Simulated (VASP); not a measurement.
# AlPd (Fm-3m) in VASP: a series of runs, part 2 of 2

VASP 6.6.1. Earlier steps stand in the parts before.

## Step 3: Single point, PBE

INCAR

```
SYSTEM = AlPd
PREC = Accurate
ENCUT = 500
EDIFF = 1E-6
ISMEAR = 0
SIGMA = 0.1
LREAL = .FALSE.
LASPH = .TRUE.
NELM = 120
ALGO = Normal
ISIF = 2
LWAVE = .FALSE.
LCHARG = .FALSE.
GGA = PE
NBANDS = 14
GGA_COMPAT = .FALSE.
```

KPOINTS

```
Automatic mesh
0
G
  18 18 18
  0 0 0
```

POSCAR

```
AlPd
1.0
    0.0000000000      2.5647403402      2.5647403402
    2.5647403402      0.0000000000      2.5647403402
    2.5647403402      2.5647403402      0.0000000000
Al Pd
1 1
Direct
    0.5000000000      0.5000000000      0.5000000000
    0.0000000000      0.0000000000      0.0000000000
```

Potentials or basis: VASP PAW PBE potentials, release 64 (Al, Pd).

Command:

```bash
$ cat potpaw_PBE.64/Al/POTCAR potpaw_PBE.64/Pd/POTCAR > POTCAR
$ mpirun -np 1 vasp_std > vasp.out
```

OUTCAR:

```text
SYSTEM = AlPd
   PREC = Accurate
   ENCUT = 500
   EDIFF = 1E-6
   ISMEAR = 0
   LREAL = .FALSE.
   LASPH = .TRUE.
   NELM = 120
   ISIF = 2
   GGA = PE

 ion  position               nearest neighbor table
   1  0.500  0.500  0.500-   2 2.56   2 2.56   2 2.56   2 2.56   2 2.56   2 2.56
   2  0.000  0.000  0.000-   1 2.56   1 2.56   1 2.56   1 2.56   1 2.56   1 2.56

  LATTYP: Found a face centered cubic cell.
 ALAT       =     5.1294806804

  Lattice vectors:

 A1 = (   0.0000000000,   2.5647403402,   2.5647403402)
 A2 = (   2.5647403402,   0.0000000000,   2.5647403402)
 A3 = (   2.5647403402,   2.5647403402,   0.0000000000)

Analysis of symmetry for initial positions (statically):
=====================================================================
 Subroutine PRICEL returns:
 Original cell was already a primitive cell.

 Routine SETGRP: Setting up the symmetry group for a
 face centered cubic supercell.

 Subroutine GETGRP returns: Found 48 space group operations
 (whereof 48 operations were pure point group operations)
 out of a pool of 48 trial point group operations.

The static configuration has the point symmetry O_h .

Analysis of symmetry for dynamics (positions and initial velocities):
[... 179 lines left out ...]
     12      19.1864      0.00000
     13      19.1864      0.00000
     14      21.4972      0.00000
[... 377 lines left out ...]
      1       0.0644      2.00000
      2       4.2102      2.00000
      3       4.2525      2.00000
      4       4.2961      2.00000
      5       4.9065      2.00000
      6       5.0296      2.00000
      7      10.2634      0.00000
      8      13.3687      0.00000
      9      14.9132      0.00000
     10      16.3617      0.00000
     11      17.6434      0.00000
     12      18.0484      0.00000
     13      20.2621      0.00000
     14      21.1993      0.00000

 [... further k-points ...]

------------------------ aborting loop because EDIFF is reached ----------------------------------------

  FORCE on cell =-STRESS in cart. coord.  units (eV):
  Direction    XX          YY          ZZ          XY          YZ          ZX
  --------------------------------------------------------------------------------------
  -------------------------------------------------------------------------------------
  Total        0.0124589      0.0124589      0.0124589      0.0000000     -0.0000000      0.0000000
  in kB        0.5916012      0.5916012      0.5916012      0.0000000     -0.0000000      0.0000000
  external PRESSURE =       0.5916012 kB  Pullay stress =       0.0000000 kB

 VOLUME and BASIS-vectors are now :
 -----------------------------------------------------------------------------
  energy-cutoff  :      500.00
  volume of cell :       33.74
      direct lattice vectors                 reciprocal lattice vectors
     0.000000000  2.564740340  2.564740340    -0.194951509  0.194951509  0.194951509
     2.564740340  0.000000000  2.564740340     0.194951509 -0.194951509  0.194951509
     2.564740340  2.564740340  0.000000000     0.194951509  0.194951509 -0.194951509

 POSITION                                       TOTAL-FORCE (eV/Angst)
 -----------------------------------------------------------------------------------
      2.56474      2.56474      2.56474         0.000000     -0.000000      0.000000
      0.00000      0.00000      0.00000        -0.000000      0.000000     -0.000000
 -----------------------------------------------------------------------------------
    total drift:                               -0.000000     -0.000000      0.000000

  FREE ENERGIE OF THE ION-ELECTRON SYSTEM (eV)
  ---------------------------------------------------
  free  energy   TOTEN  =        -9.8068065798 eV

  energy  without entropy=       -9.8038179500  energy(sigma->0) =       -9.80531226
```

OSZICAR:

```text
N       E                     dE             d eps       ncg     rms          rms(c)
DAV:   1     0.470132251064E+02    0.47013E+02   -0.52353E+03  5468   0.742E+02
DAV:   2    -0.890840956479E+01   -0.55922E+02   -0.50985E+02  6660   0.162E+02
DAV:   3    -0.100285898014E+02   -0.11202E+01   -0.11170E+01  6684   0.230E+01
DAV:   4    -0.100378302816E+02   -0.92405E-02   -0.92399E-02  6684   0.235E+00
DAV:   5    -0.100380104326E+02   -0.18015E-03   -0.18015E-03  6918   0.327E-01    0.515E+00
DAV:   6    -0.985541492942E+01    0.18260E+00   -0.12124E+00  6048   0.915E+00    0.180E+00
DAV:   7    -0.981854476590E+01    0.36870E-01   -0.11487E-01  5898   0.296E+00    0.127E+00
DAV:   8    -0.980682749852E+01    0.11717E-01   -0.14033E-02  6354   0.844E-01    0.149E-01
DAV:   9    -0.980679573952E+01    0.31759E-04   -0.37402E-04  6890   0.141E-01    0.870E-02
DAV:  10    -0.980680611055E+01   -0.10371E-04   -0.23808E-05  6786   0.360E-02    0.976E-03
DAV:  11    -0.980680657981E+01   -0.46926E-06   -0.79431E-07  4716   0.720E-03
   1 F= -.98068066E+01 E0= -.98053123E+01  d E =-.298863E-02
```

Wall time 53 s (1 thread of Intel Xeon Platinum 8259CL at 2.50GHz (Skylake/Cascade Lake), shared host); peak memory 0.22 GiB.

Results:

```yaml
Free_energy: -9.8068 eV
Pressure: 0.1 GPa
Band_gap_on_the_k_mesh: zero (an odd number of electrons rules out a gap without spin polarisation)
```

Levels at points of the mesh, in eV from the Fermi level:
```csv
k point,band 3,band 4,band 5,band 6,band 7,band 8,band 9,band 10
"(0.00, 0.00, 0.00)",-3.65,-3.65,-3.62,-3.62,5.46,5.46,5.46,9.92
"(0.50, 0.00, 0.00)",-4.25,-4.25,-2.75,-2.75,-1.27,6.65,6.65,6.78
"(0.50, 0.50, 0.00)",-3.20,-3.01,-2.51,-2.51,-0.20,1.46,1.46,5.44
```

## Step 4: Relaxation of cell and atoms, PBE

INCAR

```
SYSTEM = AlPd
PREC = Accurate
ENCUT = 500
EDIFF = 1E-7
ISMEAR = 0
SIGMA = 0.1
LREAL = .FALSE.
LASPH = .TRUE.
NELM = 120
ALGO = Normal
ISIF = 3
LWAVE = .FALSE.
LCHARG = .FALSE.
GGA = PE
IBRION = 2
NSW = 100
EDIFFG = -0.01
GGA_COMPAT = .FALSE.
NELMIN = 4
```

KPOINTS

```
regular mesh
0
G
  18 18 18
  0 0 0
```

POSCAR is that of step 3.

Command:

```bash
$ cat potpaw_PBE.64/Al/POTCAR potpaw_PBE.64/Pd/POTCAR > POTCAR
$ mpirun -np 1 vasp_std > vasp.out
```

It took 43 s on 1 thread of Intel Xeon Platinum 8259CL at 2.50GHz (Skylake/Cascade Lake), shared host; peak memory 0.21 GiB.

The run converged. Its results:

| Item | Value |
| --- | --- |
| Free energy | -9.8068 eV |
| Pressure after relaxing | 0.0 GPa |
| Band gap on the k mesh | zero (an odd number of electrons rules out a gap without spin polarisation) |

Final structure:
```
Al Pd
1.0
     0.00000    2.56474    2.56474
     2.56474    0.00000    2.56474
     2.56474    2.56474    0.00000
Al Pd
1 1
Cartesian
  2.5647 2.5647 2.5647
  0.0000 0.0000 0.0000
```

Levels at points of the mesh, in eV from the Fermi level:
```tsv
k point	band 3	band 4	band 5	band 6	band 7	band 8	band 9	band 10
(0.00, 0.00, 0.00)	-3.65	-3.65	-3.62	-3.62	5.46	5.46	5.46	9.92
(0.50, 0.00, 0.00)	-4.25	-4.25	-2.75	-2.75	-1.27	6.65	6.65	6.78
(0.50, 0.50, 0.00)	-3.20	-3.01	-2.51	-2.51	-0.20	1.46	1.46	5.44
```

Caveat: the relaxation stopped at its first step, so nothing moved.

## Step 5: The runs side by side

| task | spin | cell | k mesh | gap on the mesh (eV) | pressure (GPa) |
| --- | --- | --- | --- | --- | --- |
| single point | collinear | as given | 6 × 6 × 6 | none | 0.2 |
| single point | off | as given | 18 × 18 × 18 | none | 0.1 |
| relaxation of cell and atoms | off | relaxed | 18 × 18 × 18 | none | 0.0 |

Alike in all rows: level PBE; potentials or basis VASP PAW PBE potentials, release 64 (Al, Pd); cutoff (eV) 500; smearing gaussian 0.1 eV.

Caveats: the relaxation stopped at its first step, so nothing moved (at least some runs).

Absolute energies hang on the potentials; compare differences alone.
